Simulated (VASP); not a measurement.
# TiWC2 (R-3m) in VASP: single point with PBEsol

Aim: the single point of TiWC2 with PBEsol.

Program: VASP 6.6.1. These are calculated values, not measurements. Logs are shortened: lines on timing, memory, paths and dates and some standing lists are left out, and cuts for length are marked.

## 1. The cell of the first run

It takes space group R-3m (No. 166, trigonal). The conventional cell has a = 3.069 Å, b = 3.069 Å, c = 15.167 Å, α = 90.00°, β = 90.00°, γ = 120.00°. C (site symmetry 3m) has 3 Ti at 2.17 Å and 3 W at 2.18 Å within 2.9 Å. Ti (site symmetry -3m) has 6 C at 2.17 Å within 2.9 Å. Within 2.9 Å of W (site symmetry -3m) lie 6 C at 2.18 Å.

## 2. Single point, PBEsol

INCAR reads:

```
SYSTEM = TiWC2
  PREC = Accurate
  ENCUT = 520
  EDIFF = 1E-6
  ISMEAR = 0
  SIGMA = 0.05
  LREAL = .False.
  LASPH = .True.
  NELM = 80
  ALGO = Normal
  ISIF = 2
  LWAVE = .False.
  LCHARG = .True.
  GGA = PS
  LELF = .True.
  LVHAR = .True.
  NBANDS = 25
```

KPOINTS reads:

```
regular mesh
0
Gamma
  14 14 14
  0 0 0
```

POSCAR reads:

```
TiWC2
1.0
    1.5344244692      0.8859003803      5.0555025443
   -1.5344244692      0.8859003803      5.0555025443
    0.0000000000     -1.7718007607      5.0555025443
C Ti W
2 1 1
Direct
    0.2493720000      0.2493720000      0.2493720000
    0.7506280000      0.7506280000      0.7506280000
    0.5000000000      0.5000000000      0.5000000000
    0.0000000000      0.0000000000      0.0000000000
```

Potentials or basis: VASP PAW PBE potentials, release 64 (C, Ti_sv, W_sv).

The run is started by

```bash
$ cat potpaw_PBE.64/C/POTCAR potpaw_PBE.64/Ti_sv/POTCAR potpaw_PBE.64/W_sv/POTCAR > POTCAR
$ mpirun -np 1 vasp_std > vasp.out
```

OUTCAR:

```text
SYSTEM = TiWC2
   PREC = Accurate
   ENCUT = 520
   EDIFF = 1E-6
   ISMEAR = 0
   LREAL = .False.
   LASPH = .True.
   NELM = 80
   ISIF = 2
   GGA = PS

 ion  position               nearest neighbor table
   1  0.249  0.249  0.249-   3 2.17   3 2.17   3 2.17   4 2.18   4 2.18   4 2.18
   2  0.751  0.751  0.751-   3 2.17   3 2.17   3 2.17   4 2.18   4 2.18   4 2.18
   3  0.500  0.500  0.500-   1 2.17   2 2.17   1 2.17   1 2.17   2 2.17   2 2.17   4 3.09   4 3.09
                             4 3.09   4 3.09   4 3.09   4 3.09
   4  0.000  0.000  0.000-   2 2.18   1 2.18   2 2.18   2 2.18   1 2.18   1 2.18   3 3.09   3 3.09
                             3 3.09   3 3.09   3 3.09   3 3.09

  LATTYP: Found a trigonal (rhomboedric) cell.
 ALAT       =     5.3569939249
 COS(alpha) =     0.8359112831

  Lattice vectors:

 A1 = (   1.5344244692,   0.8859003803,   5.0555025443)
 A2 = (  -1.5344244692,   0.8859003803,   5.0555025443)
 A3 = (   0.0000000000,  -1.7718007607,   5.0555025443)

Analysis of symmetry for initial positions (statically):
=====================================================================
 Subroutine PRICEL returns:
 Original cell was already a primitive cell.

 Routine SETGRP: Setting up the symmetry group for a
 trigonal (rhombohedral) supercell.

 Subroutine GETGRP returns: Found 12 space group operations
 (whereof 12 operations were pure point group operations)
 out of a pool of 12 trial point group operations.

The static configuration has the point symmetry D_3d.

Analysis of symmetry for dynamics (positions and initial velocities):
=====================================================================
 Subroutine PRICEL returns:
 Original cell was already a primitive cell.

 Routine SETGRP: Setting up the symmetry group for a
 trigonal (rhombohedral) supercell.

 Subroutine GETGRP returns: Found 12 space group operations
 (whereof 12 operations were pure point group operations)
 out of a pool of 12 trial point group operations.

The dynamic configuration has the point symmetry D_3d.

 Subroutine INISYM returns: Found 12 space group operations
 (whereof 12 operations are pure point group operations),
 and found     1 'primitive' translations

----------------------------------------------------------------------------------------

                                     Primitive cell

  volume of cell :      41.2331

  direct lattice vectors                    reciprocal lattice vectors
     1.534424469  0.885900380  5.055502544     0.325855075  0.188132515  0.065934757
    -1.534424469  0.885900380  5.055502544    -0.325855075  0.188132515  0.065934757
     0.000000000 -1.771800761  5.055502544     0.000000000 -0.376265030  0.065934757

  length of vectors
     5.356993925  5.356993925  5.356993925     0.381998384  0.381998384  0.381998384

  position of ions in fractional coordinates (direct lattice)
     0.249372000  0.249372000  0.249372000
     0.750628000  0.750628000  0.750628000
     0.500000000  0.500000000  0.500000000
     0.000000000  0.000000000  0.000000000

  ion indices of the primitive-cell ions
   primitive index   ion index
                 1           1
                 2           2
                 3           3
                 4           4

----------------------------------------------------------------------------------------

 KPOINTS: regular mesh

Automatic generation of k-mesh.
 Grid dimensions read from file:
 generate k-points for:   14   14   14

 Generating k-lattice:

  Cartesian coordinates                     Fractional coordinates (reciprocal lattice)
     0.023275362  0.013438037  0.004709626     0.071428571  0.000000000  0.000000000
    -0.023275362  0.013438037  0.004709626     0.000000000  0.071428571  0.000000000
     0.000000000 -0.026876074  0.004709626     0.000000000  0.000000000  0.071428571

  Length of vectors
     0.027285599  0.027285599  0.027285599

  Shift w.r.t. Gamma in fractional coordinates (k-lattice)
     0.000000000  0.000000000  0.000000000

 Subroutine IBZKPT returns following result:
 ===========================================

 Found    288 irreducible k-points:

 Following reciprocal coordinates:
            Coordinates               Weight
  0.000000  0.000000  0.000000      1.000000
  0.071429 -0.000000  0.000000      6.000000
  0.142857 -0.000000  0.000000      6.000000
  0.214286  0.000000  0.000000      6.000000
  0.285714  0.000000 -0.000000      6.000000
  0.357143  0.000000 -0.000000      6.000000
[... 16 lines left out ...]
  0.214286  0.142857  0.000000     12.000000
  0.285714  0.142857 -0.000000     12.000000
 [... further k-points ...]
   k-points           NKPTS =    288   k-points in BZ     NKDIM =    288   number of bands    NBANDS=     25
   number of dos      NEDOS =    301   number of ions     NIONS =      4
   total plane-waves  NPLWV =  64000
   dimension x,y,z NGX =    40 NGY =   40 NGZ =   40
   dimension x,y,z NGXF=    80 NGYF=   80 NGZF=   80
   ions per type =               2   1   1
   NGX,Y,Z   is equivalent  to a cutoff of  12.41, 12.41, 12.41 a.u.
   NGXF,Y,Z  is equivalent  to a cutoff of  24.83, 24.83, 24.83 a.u.
 SYSTEM =  TiWC2
   PREC   = accura    normal or accurate (medium, high low for compatibility)
   ISTART =      0    job   : 0-new  1-cont  2-samecut
   ICHARG =      2    charge: 1-file 2-atom 10-const
   ISPIN  =      1    spin polarized calculation?
   LNONCOLLINEAR =      F non collinear calculations
   LSORBIT =      F    spin-orbit coupling
   LASPH  =      T    aspherical Exc in radial PAW
   ENCUT  =  520.0 eV  38.22 Ry    6.18 a.u.   9.96  9.96  9.96*2*pi/ulx,y,z
   NELM   =     80;   NELMIN=  2; NELMDL= -5     # of ELM steps
   EDIFF  = 0.1E-05   stopping-criterion for ELM
   LREAL  =      F    real-space projection
   EDIFFG = 0.1E-04   stopping-criterion for IOM
   NSW    =      0    number of steps for IOM
   IBRION =     -1    ionic relax: 0-MD 1-quasi-New 2-CG
   NFREE  =      0    steps in history (QN), initial steepest desc. (CG)
   ISIF   =      2    stress and relaxation
   ISYM   =      2    0-nonsym 1-usesym 2-fastsym
   POTIM  = 0.5000    time-step for ionic-motion
   TEBEG  =    0.0;   TEEND  =   0.0 temperature during run
   PSTRESS=    0.0 pullay stress
   NELECT =      34.0000    total number of electrons
   NUPDOWN=      -1.0000    fix difference up-down
   EMIN   =  10.00;   EMAX   =-10.00  energy-range for DOS
   EFERMI =   0.00;   METHOD = LEGACY
   ISMEAR =     0;   SIGMA  =   0.05  broadening in eV -4-tet -1-fermi 0-gaus
   EFERMI_NEDOS =   21; number of points for ismear=-14 and -15
   IALGO  =     38    algorithm
   IMIX   =      4    mixing-type and parameters
     AMIX     =   0.40;   BMIX     =  1.00
     AMIX_MAG =   1.60;   BMIX_MAG =  1.00
  volume/ion in A,a.u.               =      10.31        69.56
  Fermi-wavevector in a.u.,A,eV,Ry     =   1.535156  2.901024 32.064898  2.356704
  Thomas-Fermi vector in A             =   2.641984
   LORBIT       =      0    0 simple, 1 ext, 2 COOP (PROOUT), +10 PAW based schemes
   GGA     = PS    functional components
   LHFCALC =     F    Hartree Fock is set to
   AEXX    =    0.0000 exact exchange contribution
   IVDW    =     0    specifies the selected vdW correction
   LEPSILON=     F    determine dielectric tensor
   LRPA    =     F    only Hartree local field effects (RPA)
 non-spin polarized calculation
 Gauss-broadening in eV      SIGMA  =   0.05
  energy-cutoff  :      520.00
  volume of cell :       41.23
 maximum number of plane-waves:      1128
   NGX = 19   NGY = 19   NGZ = 19

 number of electron      34.0000000 magnetization

 Free energy of the ion-electron system (eV)
  ---------------------------------------------------
  ext. energy  EPLUGINS =         0.00000000
  ---------------------------------------------------
  free energy    TOTEN  =       -43.42133280 eV

  energy without entropy =      -43.41978019  energy(sigma->0) =      -43.42055649

 E-fermi :  11.1023     XC(G=0): -13.3856

 val. band max:       11.1010440678   @ k =   0.1429  -0.0000   0.0000
 cond. band min:      11.1230284487   @ k =   0.5000   0.3571   0.3571
 fundamental gap:      0.0219843809
 Fermi energy:        11.1022632134

 k-point     1 :       0.0000    0.0000    0.0000
  band No.  band energies     occupation
      1     -63.9170      2.00000
      2     -46.1037      2.00000
      3     -28.1437      2.00000
      4     -27.9753      2.00000
      5     -27.9753      2.00000
      6     -22.5897      2.00000
[... 17 lines left out ...]
     24      14.0886      0.00000
     25      17.4180      0.00000

 k-point     2 :       0.0714   -0.0000    0.0000
  band No.  band energies     occupation
      1     -63.9156      2.00000
      2     -46.1013      2.00000
      3     -28.1391      2.00000
      4     -28.0006      2.00000
      5     -27.9811      2.00000
      6     -22.5871      2.00000
[... 17 lines left out ...]
     24      14.0009      0.00000
     25      17.6659      0.00000

 k-point     3 :       0.1429   -0.0000    0.0000
  band No.  band energies     occupation
      1     -63.9116      2.00000
      2     -46.0946      2.00000
      3     -28.1261      2.00000
      4     -28.0707      2.00000
      5     -27.9973      2.00000
      6     -22.5796      2.00000
[... 17 lines left out ...]
     24      14.2632      0.00000
     25      17.6141      0.00000

 k-point     4 :       0.2143    0.0000    0.0000
  band No.  band energies     occupation
      1     -63.9059      2.00000
      2     -46.0849      2.00000
      3     -28.1710      2.00000
      4     -28.1070      2.00000
      5     -28.0206      2.00000
      6     -22.5689      2.00000
[... 17 lines left out ...]
     24      15.4592      0.00000
     25      16.9563      0.00000
[... 477 lines left out ...]
 k-point    22 :       0.1429    0.1429    0.0000
  band No.  band energies     occupation
      1     -63.9116      2.00000
      2     -46.0946      2.00000
      3     -28.1256      2.00000
      4     -28.0708      2.00000
      5     -27.9974      2.00000
      6     -22.5805      2.00000
[... 17 lines left out ...]
     24      14.0249      0.00000
     25      17.9053      0.00000

 k-point    23 :       0.2143    0.1429    0.0000
  band No.  band energies     occupation
      1     -63.9081      2.00000
      2     -46.0886      2.00000
      3     -28.1301      2.00000
      4     -28.1139      2.00000
      5     -28.0155      2.00000
      6     -22.5738      2.00000
[... 17 lines left out ...]
     24      15.3074      0.00000
     25      17.1767      0.00000

 k-point    24 :       0.2857    0.1429   -0.0000
  band No.  band energies     occupation
      1     -63.9029      2.00000
      2     -46.0798      2.00000
      3     -28.2095      2.00000
      4     -28.0971      2.00000
      5     -28.0467      2.00000
      6     -22.5637      2.00000
[... 17 lines left out ...]
     24      15.7757      0.00000
     25      16.9503      0.00000

 [... further k-points ...]

------------------------ aborting loop because EDIFF is reached ----------------------------------------

  FORCE on cell =-STRESS in cart. coord.  units (eV):
  Direction    XX          YY          ZZ          XY          YZ          ZX
  --------------------------------------------------------------------------------------
  -------------------------------------------------------------------------------------
  Total       -2.1065696     -2.1065696     -2.4412061      0.0000000      0.0000000     -0.0000000
  in kB      -81.8540936    -81.8540936    -94.8569247      0.0000000      0.0000000     -0.0000000
  external PRESSURE =     -86.1883707 kB  Pullay stress =       0.0000000 kB

 VOLUME and BASIS-vectors are now :
 -----------------------------------------------------------------------------
  energy-cutoff  :      520.00
  volume of cell :       41.23
      direct lattice vectors                 reciprocal lattice vectors
     1.534424469  0.885900380  5.055502544     0.325855075  0.188132515  0.065934757
    -1.534424469  0.885900380  5.055502544    -0.325855075  0.188132515  0.065934757
     0.000000000 -1.771800761  5.055502544     0.000000000 -0.376265030  0.065934757

 POSITION                                       TOTAL-FORCE (eV/Angst)
 -----------------------------------------------------------------------------------
      0.00000     -0.00000      3.78210        -0.000000     -0.000000      0.081875
      0.00000     -0.00000     11.38441        -0.000000      0.000000     -0.081875
      0.00000     -0.00000      7.58325         0.000000      0.000000      0.000000
      0.00000      0.00000      0.00000        -0.000000      0.000000      0.000000
 -----------------------------------------------------------------------------------
    total drift:                               -0.000000      0.000000     -0.000000

  FREE ENERGIE OF THE ION-ELECTRON SYSTEM (eV)
  ---------------------------------------------------
  free  energy   TOTEN  =       -43.4213327974 eV

  energy  without entropy=      -43.4197801870  energy(sigma->0) =      -43.42055649
```

Run time: 16 min. Hardware: 1 thread of Intel Xeon 8259CL, shared host; peak memory 0.47 GiB.

What came out:

```
Free energy            : -43.4213 eV
Pressure               : -8.6 GPa
Largest force          : 0.082 eV/Å
Band gap on the k mesh : zero (bands 17 and 18 overlap by 1.77 eV)
```

Forces on the atoms (eV/Å):
```
C    0.000  0.000  0.082
C    0.000  0.000 -0.082
Ti   0.000  0.000  0.000
W    0.000  0.000  0.000
```

Caveat: the cell stands under tension; the PAW data sets were made with another functional, which shifts forces and pressure a little; spin-orbit coupling is left out, which moves the levels of the heavy elements.
